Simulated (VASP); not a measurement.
# SrPt5 (P6/mmm) in VASP: single point with r2SCAN+U

Aim: the single point of SrPt5 with r2SCAN+U.

Program: VASP 6.6.1. These are calculated values, not measurements. Logs are shortened: lines on timing, memory, paths and dates and some standing lists are left out, and cuts for length are marked.

## (1) The cell of the first run

It takes space group P6/mmm (No. 191, hexagonal). The conventional cell has a = 5.475 Å, b = 5.475 Å, c = 4.365 Å, α = 90.00°, β = 90.00°, γ = 120.00°. Within 3.6 Å of Pt (site symmetry mmm) lie 8 Pt at 2.69 to 2.74 Å and 4 Sr at 3.50 Å. Pt (site symmetry -6m2) has 9 Pt at 2.69 to 3.16 Å and 3 Sr at 3.16 Å within 3.6 Å. Sr (site symmetry 6/mmm) has 18 Pt at 3.16 to 3.50 Å and 2 Sr at 4.36 Å within 4.4 Å.

## (2) Single point, r2SCAN+U

Input file POSCAR:

```
SrPt5
1.0
    5.4745652707      0.0000000000      0.0000000000
   -2.7372826353      4.7411125991      0.0000000000
    0.0000000000      0.0000000000      4.3646009688
Pt Sr
5 1
Direct
    0.5000000000      0.0000000000      0.5000000000
    0.5000000000      0.5000000000      0.5000000000
    0.0000000000      0.5000000000      0.5000000000
    0.3333333333      0.6666666667      0.0000000000
    0.6666666667      0.3333333333      0.0000000000
    0.0000000000      0.0000000000      0.0000000000
```

Input file INCAR.step1:

```
SYSTEM = SrPt5
PREC = Accurate
ENCUT = 630
ISMEAR = -1
SIGMA = 0.1
LREAL = .FALSE.
LASPH = .TRUE.
NELM = 200
LMAXMIX = 4
LDAU = .TRUE.
LDAUTYPE = 2
LDAUL = 2 -1
LDAUU = 4 0
LDAUJ = 0 0
NBANDS = 59
GGA = PE
ALGO = Normal
EDIFF = 1E-5
LWAVE = .TRUE.
LCHARG = .FALSE.
GGA_COMPAT = .FALSE.
```

Input file INCAR.step2:

```
SYSTEM = SrPt5
PREC = Accurate
ENCUT = 630
EDIFF = 1E-6
ISMEAR = -1
SIGMA = 0.1
LREAL = .FALSE.
LASPH = .TRUE.
NELM = 200
ALGO = Normal
ISIF = 2
LWAVE = .FALSE.
LCHARG = .TRUE.
LMAXMIX = 4
LDAU = .TRUE.
LDAUTYPE = 2
LDAUL = 2 -1
LDAUU = 4 0
LDAUJ = 0 0
LDAUPRINT = 1
METAGGA = R2SCAN
LMIXTAU = .TRUE.
LELF = .TRUE.
LVHAR = .TRUE.
NBANDS = 59
ISTART = 1
GGA_COMPAT = .FALSE.
```

Input file KPOINTS:

```
regular mesh
0
G
  4 4 4
  0 0 0
```

Potentials or basis: VASP PAW PBE potentials, release 64 (Pt_sv_GW, Sr_sv).

Command:

```
$ cat potpaw_PBE.64/Pt_sv_GW/POTCAR potpaw_PBE.64/Sr_sv/POTCAR > POTCAR
$ cp INCAR.step1 INCAR
$ mpirun -np 1 vasp_std > vasp.out
$ cp INCAR.step2 INCAR
$ mpirun -np 1 vasp_std > vasp.out
```

OUTCAR:

```text
SYSTEM = SrPt5
   PREC = Accurate
   ENCUT = 630
   EDIFF = 1E-6
   ISMEAR = -1
   LREAL = .FALSE.
   LASPH = .TRUE.
   NELM = 200
   ISIF = 2
   METAGGA = R2SCAN
   ISTART = 1

 ion  position               nearest neighbor table
   1  0.500  0.000  0.500-   4 2.69   5 2.69   4 2.69   5 2.69   2 2.74   2 2.74   3 2.74   3 2.74
                             6 3.50   6 3.50   6 3.50   6 3.50
   2  0.500  0.500  0.500-   4 2.69   5 2.69   4 2.69   5 2.69   1 2.74   1 2.74   3 2.74   3 2.74
                             6 3.50   6 3.50   6 3.50   6 3.50
   3  0.000  0.500  0.500-   4 2.69   5 2.69   4 2.69   5 2.69   2 2.74   2 2.74   1 2.74   1 2.74
                             6 3.50   6 3.50   6 3.50   6 3.50
   4  0.333  0.667  0.000-   1 2.69   1 2.69   3 2.69   3 2.69   2 2.69   2 2.69   6 3.16   5 3.16
                             5 3.16   6 3.16   6 3.16   5 3.16
   5  0.667  0.333  0.000-   1 2.69   1 2.69   3 2.69   3 2.69   2 2.69   2 2.69   6 3.16   4 3.16
                             4 3.16   6 3.16   6 3.16   4 3.16
   6  0.000  0.000  0.000-   4 3.16   5 3.16   4 3.16   5 3.16   5 3.16   4 3.16   3 3.50   3 3.50
                             3 3.50   3 3.50   1 3.50   1 3.50   1 3.50   1 3.50   2 3.50   2 3.50

  LATTYP: Found a hexagonal cell.
 ALAT       =     5.4745652707
 C/A-ratio  =     0.7972506953

  Lattice vectors:

 A1 = (   5.4745652707,   0.0000000000,   0.0000000000)
 A2 = (  -2.7372826353,   4.7411125991,   0.0000000000)
 A3 = (   0.0000000000,   0.0000000000,   4.3646009688)

Analysis of symmetry for initial positions (statically):
=====================================================================
 Subroutine PRICEL returns:
 Original cell was already a primitive cell.

 Routine SETGRP: Setting up the symmetry group for a
 hexagonal supercell.

 Subroutine GETGRP returns: Found 24 space group operations
 (whereof 24 operations were pure point group operations)
 out of a pool of 24 trial point group operations.

The static configuration has the point symmetry D_6h.

Analysis of symmetry for dynamics (positions and initial velocities):
[... 142 lines left out ...]
  energy-cutoff  :      630.00
  volume of cell :      113.29
 maximum number of plane-waves:      4098
 NGX is ok and might be reduce to    48
   NGX = 23   NGY = 23   NGZ = 17

atom =   1  type =  1  l = 2

 onsite density matrix

spin component  1
[... 149 lines left out ...]
  o =  0.7247  v =  0.0000  0.7227 -0.0000 -0.6912 -0.0000  0.0000  0.0000  0.0000  0.0000  0.0000      0.0000  0.0000  0.0000  0.0000  0.0000  0.0000  0.0000  0.0000  0.0000  0.0000
  o =  0.7247  v =  0.0000  0.0000  0.0000  0.0000  0.0000  0.0000  0.7227 -0.0000 -0.6912 -0.0000      0.0000  0.0000  0.0000  0.0000  0.0000  0.0000  0.0000  0.0000  0.0000  0.0000
  o =  0.7247  v =  0.0000 -0.6912  0.0000 -0.7227 -0.0000  0.0000  0.0000  0.0000  0.0000  0.0000      0.0000  0.0000  0.0000  0.0000  0.0000  0.0000  0.0000  0.0000  0.0000  0.0000
  o =  0.7247  v =  0.0000  0.0000  0.0000  0.0000  0.0000  0.0000 -0.6912  0.0000 -0.7227 -0.0000      0.0000  0.0000  0.0000  0.0000  0.0000  0.0000  0.0000  0.0000  0.0000  0.0000
  o =  0.8452  v =  0.0000  0.0000  0.0000  0.0000  0.0000  0.0000  0.0000  1.0000 -0.0000  0.0000      0.0000  0.0000  0.0000  0.0000  0.0000  0.0000  0.0000  0.0000  0.0000  0.0000
  o =  0.8452  v =  0.0000  0.0000  1.0000 -0.0000  0.0000  0.0000  0.0000  0.0000  0.0000  0.0000      0.0000  0.0000  0.0000  0.0000  0.0000  0.0000  0.0000  0.0000  0.0000  0.0000
  o =  0.8698  v = -0.0086  0.0000 -0.0000 -0.0000  1.0000  0.0000  0.0000  0.0000  0.0000  0.0000      0.0000  0.0000  0.0000  0.0000  0.0000  0.0000  0.0000  0.0000  0.0000  0.0000
  o =  0.8698  v =  0.0000  0.0000  0.0000  0.0000  0.0000 -0.0086  0.0000 -0.0000 -0.0000  1.0000      0.0000  0.0000  0.0000  0.0000  0.0000  0.0000  0.0000  0.0000  0.0000  0.0000
  o =  0.8698  v =  0.0000  0.0000  0.0000  0.0000  0.0000 -1.0000 -0.0000  0.0000  0.0000 -0.0086      0.0000  0.0000  0.0000  0.0000  0.0000  0.0000  0.0000  0.0000  0.0000  0.0000
  o =  0.8698  v = -1.0000 -0.0000  0.0000  0.0000 -0.0086  0.0000  0.0000  0.0000  0.0000  0.0000      0.0000  0.0000  0.0000  0.0000  0.0000  0.0000  0.0000  0.0000  0.0000  0.0000

 number of electron     100.0000005 magnetization

 Free energy of the ion-electron system (eV)
  ---------------------------------------------------
  ext. energy  EPLUGINS =         0.00000000
  ---------------------------------------------------
  free energy    TOTEN  =      -259.03543911 eV

  energy without entropy =     -258.92652010  energy(sigma->0) =     -258.98097961

 E-fermi :   6.7918     XC(G=0): -13.0800

 val. band max:        6.7549798913   @ k =   0.5000   0.0000   0.5000
 cond. band min:       6.8562441074   @ k =   0.5000   0.0000   0.2500
 fundamental gap:      0.1012642161
 Fermi energy:         6.7917840293

 k-point     1 :       0.0000    0.0000    0.0000
  band No.  band energies     occupation
      1     -92.2745      2.00000
      2     -92.2492      2.00000
      3     -92.2492      2.00000
      4     -91.9253      2.00000
      5     -91.9245      2.00000
      6     -46.5126      2.00000
[... 733 lines left out ...]
     58      13.4301      0.00000
     59      13.8463      0.00000

------------------------ aborting loop because EDIFF is reached ----------------------------------------

  FORCE on cell =-STRESS in cart. coord.  units (eV):
  Direction    XX          YY          ZZ          XY          YZ          ZX
  --------------------------------------------------------------------------------------
  -------------------------------------------------------------------------------------
  Total       -2.2963596     -2.2963596     -4.1318176     -0.0000000      0.0000000      0.0000000
  in kB      -32.4770085    -32.4770085    -58.4355677     -0.0000000      0.0000000      0.0000000
  external PRESSURE =     -41.1298616 kB  Pullay stress =       0.0000000 kB

 VOLUME and BASIS-vectors are now :
 -----------------------------------------------------------------------------
  energy-cutoff  :      630.00
  volume of cell :      113.29
      direct lattice vectors                 reciprocal lattice vectors
     5.474565271  0.000000000  0.000000000     0.182662906  0.105460478  0.000000000
    -2.737282635  4.741112599  0.000000000     0.000000000  0.210920956  0.000000000
     0.000000000  0.000000000  4.364600969     0.000000000  0.000000000  0.229116019

 POSITION                                       TOTAL-FORCE (eV/Angst)
 -----------------------------------------------------------------------------------
      2.73728      0.00000      2.18230        -0.000000      0.000000      0.000000
      1.36864      2.37056      2.18230        -0.000000      0.000000      0.000000
     -1.36864      2.37056      2.18230        -0.000000      0.000000      0.000000
     -0.00000      3.16074      0.00000         0.000000     -0.000000     -0.000000
      2.73728      1.58037      0.00000        -0.000000      0.000000      0.000000
      0.00000      0.00000      0.00000        -0.000000      0.000000      0.000000
 -----------------------------------------------------------------------------------
    total drift:                               -0.000000      0.000000     -0.000000

  FREE ENERGIE OF THE ION-ELECTRON SYSTEM (eV)
  ---------------------------------------------------
  free  energy   TOTEN  =      -259.0354391115 eV

  energy  without entropy=     -258.9265201037  energy(sigma->0) =     -258.98097961
```

OUTCAR.step1:

```text
SYSTEM = SrPt5
   PREC = Accurate
   ENCUT = 630
   ISMEAR = -1
   LREAL = .FALSE.
   LASPH = .TRUE.
[... 976 lines left out ...]
     -0.00000      3.16074      0.00000         0.000000      0.000000      0.000000
      2.73728      1.58037      0.00000        -0.000000      0.000000      0.000000
      0.00000      0.00000      0.00000        -0.000000      0.000000      0.000000
 -----------------------------------------------------------------------------------
    total drift:                               -0.000000      0.000000     -0.000000

  FREE ENERGIE OF THE ION-ELECTRON SYSTEM (eV)
  ---------------------------------------------------
  free  energy   TOTEN  =       -17.8333560706 eV

  energy  without entropy=      -17.7106168275  energy(sigma->0) =      -17.77198645
```

OSZICAR.step1:

```text
N       E                     dE             d eps       ncg     rms          rms(c)
DAV:   1     0.142026208023E+04    0.14203E+04   -0.78345E+04  1568   0.211E+03
DAV:   2     0.679717182575E+02   -0.13523E+04   -0.13189E+04  1589   0.682E+02
DAV:   3    -0.190874166940E+02   -0.87059E+02   -0.83535E+02  1944   0.155E+02
DAV:   4    -0.220866302341E+02   -0.29992E+01   -0.29583E+01  1741   0.248E+01
DAV:   5    -0.221934097302E+02   -0.10678E+00   -0.10652E+00  1834   0.416E+00    0.151E+02
DAV:   6    -0.177395481433E+02    0.44539E+01   -0.19472E+01  1617   0.214E+01    0.798E+01
DAV:   7    -0.180412169311E+02   -0.30167E+00   -0.24935E+00  1749   0.112E+01    0.243E+01
DAV:   8    -0.179075916251E+02    0.13363E+00   -0.17762E+00  1743   0.100E+01    0.270E+00
DAV:   9    -0.178262876648E+02    0.81304E-01   -0.28641E-01  1834   0.411E+00    0.201E+00
DAV:  10    -0.178293622328E+02   -0.30746E-02   -0.25765E-02  1588   0.730E-01    0.141E+00
DAV:  11    -0.178320587890E+02   -0.26966E-02   -0.26844E-03  1950   0.331E-01    0.989E-01
DAV:  12    -0.178331977956E+02   -0.11390E-02   -0.27226E-03  1777   0.376E-01    0.375E-01
DAV:  13    -0.178333335762E+02   -0.13578E-03   -0.55109E-04  1464   0.132E-01    0.165E-01
DAV:  14    -0.178333476782E+02   -0.14102E-04   -0.10590E-04  1450   0.731E-02    0.812E-02
DAV:  15    -0.178333560706E+02   -0.83924E-05   -0.24161E-05  1079   0.302E-02
   1 F= -.17833356E+02 E0= -.17771986E+02  d E =-.122739E+00
```

It took 5.2 min on 1 thread of Intel Xeon Platinum 8375C at 2.90GHz (Ice Lake), shared host; peak memory 0.35 GiB.

Results:

- Free energy: -259.0354 eV
- Pressure: -4.1 GPa
- Band gap on the k mesh: zero (bands 50 and 51 overlap by 0.91 eV)

Stress tensor (GPa, compression positive):
```
-3.25  0.00  0.00
 0.00 -3.25  0.00
 0.00  0.00 -5.84
```

Eigenvalues of the final occupation matrices:
| site | spin | trace | eigenvalues |
| --- | --- | --- | --- |
| site 1 d | 1 | 3.99 | 0.69 0.76 0.81 0.86 0.88 |
| site 1 d | 2 | 3.99 | 0.69 0.76 0.81 0.86 0.88 |
| site 2 d | 1 | 3.99 | 0.69 0.76 0.81 0.86 0.88 |
| site 2 d | 2 | 3.99 | 0.69 0.76 0.81 0.86 0.88 |
| site 3 d | 1 | 3.99 | 0.69 0.76 0.81 0.86 0.88 |
| site 3 d | 2 | 3.99 | 0.69 0.76 0.81 0.86 0.88 |
| site 4 d | 1 | 4.03 | 0.72 0.72 0.85 0.87 0.87 |
| site 4 d | 2 | 4.03 | 0.72 0.72 0.85 0.87 0.87 |
| site 5 d | 1 | 4.03 | 0.72 0.72 0.85 0.87 0.87 |
| site 5 d | 2 | 4.03 | 0.72 0.72 0.85 0.87 0.87 |

Caveat: the cell stands under tension; the PAW data sets were made with another functional, which shifts forces and pressure a little; spin-orbit coupling is left out, which moves the levels of the heavy elements; U without spin polarisation on a metal has little footing; the U is typed as a test and isn't derived for this compound.

The gap in the log of VASP goes by the Fermi energy; the results here count the filled bands.